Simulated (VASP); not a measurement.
# BiPO4 (P2_1/m) in VASP: single point with LDA

Aim: the single point of BiPO4 with LDA.

The COD entry that gives the cell may itself be a prediction, so a difference from it is no test against experiment.

Program: VASP 6.6.1. These are calculated values, not measurements. Logs are shortened: lines on timing, memory, paths and dates and some standing lists are left out, and cuts for length are marked.

## 1. Starting point

It takes space group P2_1/m (No. 11, monoclinic). The conventional cell has a = 4.778 Å, b = 7.182 Å, c = 4.960 Å, α = 90.00°, β = 96.30°, γ = 90.00°. Bi (site symmetry m) is surrounded by 4 O at 2.18 to 2.39 Å. Around P (site symmetry m) lie 4 O at 1.55 to 1.58 Å. O (site symmetry m) is surrounded by 1 P at 1.58 Å. O (site symmetry m) is surrounded by 1 P at 1.58 Å. Around O (site symmetry 1) lie 1 P at 1.55 Å.

The cell comes from a database or a generator and needn't be the stable form of this composition.

## 2. Single point, LDA

Input file INCAR:

```
SYSTEM = BiPO4
PREC = Accurate ; ENCUT = 520
EDIFF = 1E-6 ; ISMEAR = 0
SIGMA = 0.1192 ; LREAL = .FALSE.
LASPH = .TRUE. ; NELM = 100
ALGO = Fast ; ISIF = 2
LWAVE = .FALSE. ; LCHARG = .FALSE.
GGA = CA ; NBANDS = 56
```

Input file KPOINTS:

```
Automatic mesh
0
G
  5 4 6
  0 0 0
```

Input file POSCAR:

```
BiPO4
1.0
    4.9596244400      0.0000000000      0.0000000000
    0.0000000000      7.1816565800      0.0000000000
   -0.5245938400      0.0000000000      4.7494007600
Bi P O
2 2 8
Direct
    0.1424000000      0.2500000000      0.1671000000
    0.8576000000      0.7500000000      0.8329000000
    0.3733000000      0.7500000000      0.3027000000
    0.6267000000      0.2500000000      0.6973000000
    0.6761000000      0.7500000000      0.2291000000
    0.3239000000      0.2500000000      0.7709000000
    0.6013000000      0.2500000000      0.3655000000
    0.3987000000      0.7500000000      0.6345000000
    0.2102000000      0.5802000000      0.1750000000
    0.7898000000      0.0802000000      0.8250000000
    0.7898000000      0.4198000000      0.8250000000
    0.2102000000      0.9198000000      0.1750000000
```

Potentials or basis: VASP PAW LDA potentials, release 64 (Bi_d, P, O).

Launch:

```sh
> cat potpaw_LDA.64/Bi_d/POTCAR potpaw_LDA.64/P/POTCAR potpaw_LDA.64/O/POTCAR > POTCAR
> mpirun -np 1 vasp_std > vasp.out
```

OUTCAR:

```text
SYSTEM = BiPO4
   PREC = Accurate
   ENCUT = 520
   EDIFF = 1E-6
   ISMEAR = 0
   LREAL = .FALSE.
   LASPH = .TRUE.
   NELM = 100
   ISIF = 2
   GGA = CA

 ion  position               nearest neighbor table
   1  0.142  0.250  0.167-   6 2.18   7 2.37   9 2.39  12 2.39  11 2.57  10 2.57   6 2.93   7 2.94
                             4 3.21   4 3.29
   2  0.858  0.750  0.833-   5 2.18   8 2.37  10 2.39  11 2.39   9 2.57  12 2.57   5 2.93   8 2.94
                             3 3.21   3 3.29
   3  0.373  0.750  0.303-   9 1.55  12 1.55   8 1.58   5 1.58   2 3.21   2 3.29
   4  0.627  0.250  0.697-  10 1.55  11 1.55   7 1.58   6 1.58   1 3.21   1 3.29
   5  0.676  0.750  0.229-   3 1.58   2 2.18   2 2.93
   6  0.324  0.250  0.771-   4 1.58   1 2.18   1 2.93
   7  0.601  0.250  0.365-   4 1.58   1 2.37   1 2.94
   8  0.399  0.750  0.635-   3 1.58   2 2.37   2 2.94
   9  0.210  0.580  0.175-   3 1.55   1 2.39   2 2.57
  10  0.790  0.080  0.825-   4 1.55   2 2.39   1 2.57
  11  0.790  0.420  0.825-   4 1.55   2 2.39   1 2.57
  12  0.210  0.920  0.175-   3 1.55   1 2.39   2 2.57

  LATTYP: Found a simple monoclinic cell.
 ALAT       =     4.7782848676
 B/A-ratio  =     1.5029779050
 C/A-ratio  =     1.0379507663
 COS(beta)  =    -0.1097870584

  Lattice vectors:

 A1 = (  -0.5245938400,   0.0000000000,   4.7494007600)
 A2 = (   0.0000000000,  -7.1816565800,   0.0000000000)
 A3 = (   4.9596244400,   0.0000000000,   0.0000000000)

Analysis of symmetry for initial positions (statically):
=====================================================================
 Subroutine PRICEL returns:
 Original cell was already a primitive cell.

 Routine SETGRP: Setting up the symmetry group for a
 simple monoclinic supercell.

 Subroutine GETGRP returns: Found  4 space group operations
 (whereof  2 operations were pure point group operations)
 out of a pool of  4 trial point group operations.

The static configuration has the point symmetry S_2 .
 The point group associated with its full space group is C_2h.

Analysis of symmetry for dynamics (positions and initial velocities):
=====================================================================
 Subroutine PRICEL returns:
 Original cell was already a primitive cell.

 Routine SETGRP: Setting up the symmetry group for a
 simple monoclinic supercell.

 Subroutine GETGRP returns: Found  4 space group operations
 (whereof  2 operations were pure point group operations)
 out of a pool of  4 trial point group operations.

The dynamic configuration has the point symmetry S_2 .
 The point group associated with its full space group is C_2h.

 Subroutine INISYM returns: Found  4 space group operations
 (whereof  2 operations are pure point group operations),
 and found     1 'primitive' translations

----------------------------------------------------------------------------------------

                                     Primitive cell

  volume of cell :     169.1657

  direct lattice vectors                    reciprocal lattice vectors
     4.959624440  0.000000000  0.000000000     0.201628170  0.000000000  0.022270788
     0.000000000  7.181656580  0.000000000     0.000000000  0.139243640  0.000000000
    -0.524593840  0.000000000  4.749400760     0.000000000  0.000000000  0.210552878

  length of vectors
     4.959624440  7.181656580  4.778284868     0.202854398  0.139243640  0.210552878

  position of ions in fractional coordinates (direct lattice)
     0.142400000  0.250000000  0.167100000
     0.857600000  0.750000000  0.832900000
     0.373300000  0.750000000  0.302700000
     0.626700000  0.250000000  0.697300000
     0.676100000  0.750000000  0.229100000
     0.323900000  0.250000000  0.770900000
     0.601300000  0.250000000  0.365500000
     0.398700000  0.750000000  0.634500000
     0.210200000  0.580200000  0.175000000
     0.789800000  0.080200000  0.825000000
     0.789800000  0.419800000  0.825000000
     0.210200000  0.919800000  0.175000000

  ion indices of the primitive-cell ions
   primitive index   ion index
                 1           1
                 2           2
                 3           3
                 4           4
                 5           5
                 6           6
                 7           7
                 8           8
                 9           9
                10          10
                11          11
                12          12

----------------------------------------------------------------------------------------

 KPOINTS: Automatic mesh

Automatic generation of k-mesh.
 Grid dimensions read from file:
 generate k-points for:    5    4    6

 Generating k-lattice:

  Cartesian coordinates                     Fractional coordinates (reciprocal lattice)
     0.040325634  0.000000000  0.004454158     0.200000000  0.000000000  0.000000000
     0.000000000  0.034810910  0.000000000     0.000000000  0.250000000  0.000000000
     0.000000000  0.000000000  0.035092146     0.000000000  0.000000000  0.166666667

  Length of vectors
     0.040570880  0.034810910  0.035092146

  Shift w.r.t. Gamma in fractional coordinates (k-lattice)
     0.000000000  0.000000000  0.000000000

 Subroutine IBZKPT returns following result:
 ===========================================

 Found     48 irreducible k-points:

 Following reciprocal coordinates:
            Coordinates               Weight
  0.000000  0.000000  0.000000      1.000000
  0.200000  0.000000  0.000000      2.000000
  0.400000  0.000000 -0.000000      2.000000
  0.000000  0.250000  0.000000      2.000000
  0.200000  0.250000  0.000000      4.000000
  0.400000  0.250000 -0.000000      4.000000
[... 16 lines left out ...]
 -0.400000  0.500000  0.166667      2.000000
 -0.200000  0.500000  0.166667      2.000000
 [... further k-points ...]
   k-points           NKPTS =     48   k-points in BZ     NKDIM =     48   number of bands    NBANDS=     56
   number of dos      NEDOS =    301   number of ions     NIONS =     12
   total plane-waves  NPLWV =  77760
   dimension x,y,z NGX =    40 NGY =   54 NGZ =   36
   dimension x,y,z NGXF=    80 NGYF=  108 NGZF=   72
   ions per type =               2   2   8
   NGX,Y,Z   is equivalent  to a cutoff of  13.41, 12.50, 12.53 a.u.
   NGXF,Y,Z  is equivalent  to a cutoff of  26.82, 25.00, 25.05 a.u.
 SYSTEM =  BiPO4
   PREC   = accura    normal or accurate (medium, high low for compatibility)
   ISTART =      0    job   : 0-new  1-cont  2-samecut
   ICHARG =      2    charge: 1-file 2-atom 10-const
   ISPIN  =      1    spin polarized calculation?
   LNONCOLLINEAR =      F non collinear calculations
   LSORBIT =      F    spin-orbit coupling
   LASPH  =      T    aspherical Exc in radial PAW
   ENCUT  =  520.0 eV  38.22 Ry    6.18 a.u.   9.22 13.35  8.88*2*pi/ulx,y,z
   NELM   =    100;   NELMIN=  2; NELMDL= -5     # of ELM steps
   EDIFF  = 0.1E-05   stopping-criterion for ELM
   LREAL  =      F    real-space projection
   EDIFFG = 0.1E-04   stopping-criterion for IOM
   NSW    =      0    number of steps for IOM
   IBRION =     -1    ionic relax: 0-MD 1-quasi-New 2-CG
   NFREE  =      0    steps in history (QN), initial steepest desc. (CG)
   ISIF   =      2    stress and relaxation
   ISYM   =      2    0-nonsym 1-usesym 2-fastsym
   POTIM  = 0.5000    time-step for ionic-motion
   TEBEG  =    0.0;   TEEND  =   0.0 temperature during run
   PSTRESS=    0.0 pullay stress
   NELECT =      88.0000    total number of electrons
   NUPDOWN=      -1.0000    fix difference up-down
   EMIN   =  10.00;   EMAX   =-10.00  energy-range for DOS
   EFERMI =   0.00;   METHOD = LEGACY
   ISMEAR =     0;   SIGMA  =   0.12  broadening in eV -4-tet -1-fermi 0-gaus
   EFERMI_NEDOS =   21; number of points for ismear=-14 and -15
   IALGO  =     68    algorithm
   IMIX   =      4    mixing-type and parameters
     AMIX     =   0.40;   BMIX     =  1.00
     AMIX_MAG =   1.60;   BMIX_MAG =  1.00
  volume/ion in A,a.u.               =      14.10        95.13
  Fermi-wavevector in a.u.,A,eV,Ry     =   1.316634  2.488077 23.586031  1.733524
  Thomas-Fermi vector in A             =   2.446732
   LORBIT       =      0    0 simple, 1 ext, 2 COOP (PROOUT), +10 PAW based schemes
   GGA     = CA    functional components
   LHFCALC =     F    Hartree Fock is set to
   AEXX    =    0.0000 exact exchange contribution
   IVDW    =     0    specifies the selected vdW correction
   LEPSILON=     F    determine dielectric tensor
   LRPA    =     F    only Hartree local field effects (RPA)
 non-spin polarized calculation
 RMM-DIIS sequential band-by-band and
 Gauss-broadening in eV      SIGMA  =   0.12
  energy-cutoff  :      520.00
  volume of cell :      169.17
 maximum number of plane-waves:      4584
 NGX is ok and might be reduce to    40
   NGX = 19   NGY = 27   NGZ = 17

 number of electron      88.0000002 magnetization

 Free energy of the ion-electron system (eV)
  ---------------------------------------------------
  ext. energy  EPLUGINS =         0.00000000
  ---------------------------------------------------
  free energy    TOTEN  =       -90.63061726 eV

  energy without entropy =      -90.63061726  energy(sigma->0) =      -90.63061726

 E-fermi :   3.3274     XC(G=0): -10.4150

 val. band max:        2.7770512085   @ k =   0.0000   0.5000   0.5000
 cond. band min:       6.6736785734   @ k =   0.0000   0.0000   0.5000
 fundamental gap:      3.8966273649
 Fermi energy:         3.3273571748

 k-point     1 :       0.0000    0.0000    0.0000
  band No.  band energies     occupation
      1     -18.9519      2.00000
      2     -18.9269      2.00000
      3     -18.8821      2.00000
      4     -18.8263      2.00000
      5     -18.7847      2.00000
      6     -18.7771      2.00000
[... 1405 lines left out ...]
     55      12.3243      0.00000
     56      12.3257      0.00000

 [... further k-points ...]

------------------------ aborting loop because EDIFF is reached ----------------------------------------

  FORCE on cell =-STRESS in cart. coord.  units (eV):
  Direction    XX          YY          ZZ          XY          YZ          ZX
  --------------------------------------------------------------------------------------
  -------------------------------------------------------------------------------------
  Total      -10.0002418     -7.7640235    -10.6597112      0.0000000      0.0000000     -1.0785960
  in kB      -94.7128363    -73.5334907   -100.9587071      0.0000000      0.0000000    -10.2154414
  external PRESSURE =     -89.7350114 kB  Pullay stress =       0.0000000 kB

 VOLUME and BASIS-vectors are now :
 -----------------------------------------------------------------------------
  energy-cutoff  :      520.00
  volume of cell :      169.17
      direct lattice vectors                 reciprocal lattice vectors
     4.959624440  0.000000000  0.000000000     0.201628170  0.000000000  0.022270788
     0.000000000  7.181656580  0.000000000     0.000000000  0.139243640  0.000000000
    -0.524593840  0.000000000  4.749400760     0.000000000  0.000000000  0.210552878

 POSITION                                       TOTAL-FORCE (eV/Angst)
 -----------------------------------------------------------------------------------
      0.61859      1.79541      0.79362         0.271044     -0.000000     -0.262264
      3.81644      5.38624      3.95578        -0.271044      0.000000      0.262264
      1.69263      5.38624      1.43764         0.444516      0.000000      0.761999
      2.74240      1.79541      3.31176        -0.444516      0.000000     -0.761999
      3.23302      5.38624      1.08809        -0.906129      0.000000      0.239823
      1.20201      1.79541      3.66131         0.906129     -0.000000     -0.239823
      2.79048      1.79541      1.73591        -0.266919      0.000000      1.439243
      1.64455      5.38624      3.01349         0.266919      0.000000     -1.439243
      0.95071      4.16680      0.83115         0.045319      0.291870      0.071115
      3.48432      0.57597      3.91826        -0.045319      0.291870     -0.071115
      3.48432      3.01486      3.91826        -0.045319     -0.291870     -0.071115
      0.95071      6.60569      0.83115         0.045319     -0.291870      0.071115
 -----------------------------------------------------------------------------------
    total drift:                               -0.000000     -0.000000      0.000000

  FREE ENERGIE OF THE ION-ELECTRON SYSTEM (eV)
  ---------------------------------------------------
  free  energy   TOTEN  =       -90.6306172644 eV

  energy  without entropy=      -90.6306172644  energy(sigma->0) =      -90.63061726
```

Run time: 8.1 min. Hardware: 1 thread of AMD EPYC 9R45 (Zen 5), shared host; peak memory 0.41 GiB.

What came out:

* Free energy: -90.6306 eV
* Pressure: -9.0 GPa
* Largest force: 1.464 eV/Å
* Band gap on the k mesh: 3.90 eV, indirect (least direct gap 4.07 eV)

Forces on the atoms (eV/Å):
```
Bi   0.271  0.000 -0.262
Bi  -0.271  0.000  0.262
P    0.445  0.000  0.762
P   -0.445  0.000 -0.762
O   -0.906  0.000  0.240
O    0.906  0.000 -0.240
O   -0.267  0.000  1.439
O    0.267  0.000 -1.439
O    0.045  0.292  0.071
O   -0.045  0.292 -0.071
O   -0.045 -0.292 -0.071
O    0.045 -0.292  0.071
```

Stress tensor (GPa, compression positive):
```
 -9.47   0.00  -1.02
  0.00  -7.35   0.00
 -1.02   0.00 -10.10
```

Caveat: spin-orbit coupling is left out, which as a rule narrows the gap of such compounds by several tenths of an eV; an odd mesh through Γ misses points on the zone boundary, where band edges often lie; forces of over 1 eV/Å show positions far from the minimum, so gaps and moduli don't describe the material at rest.
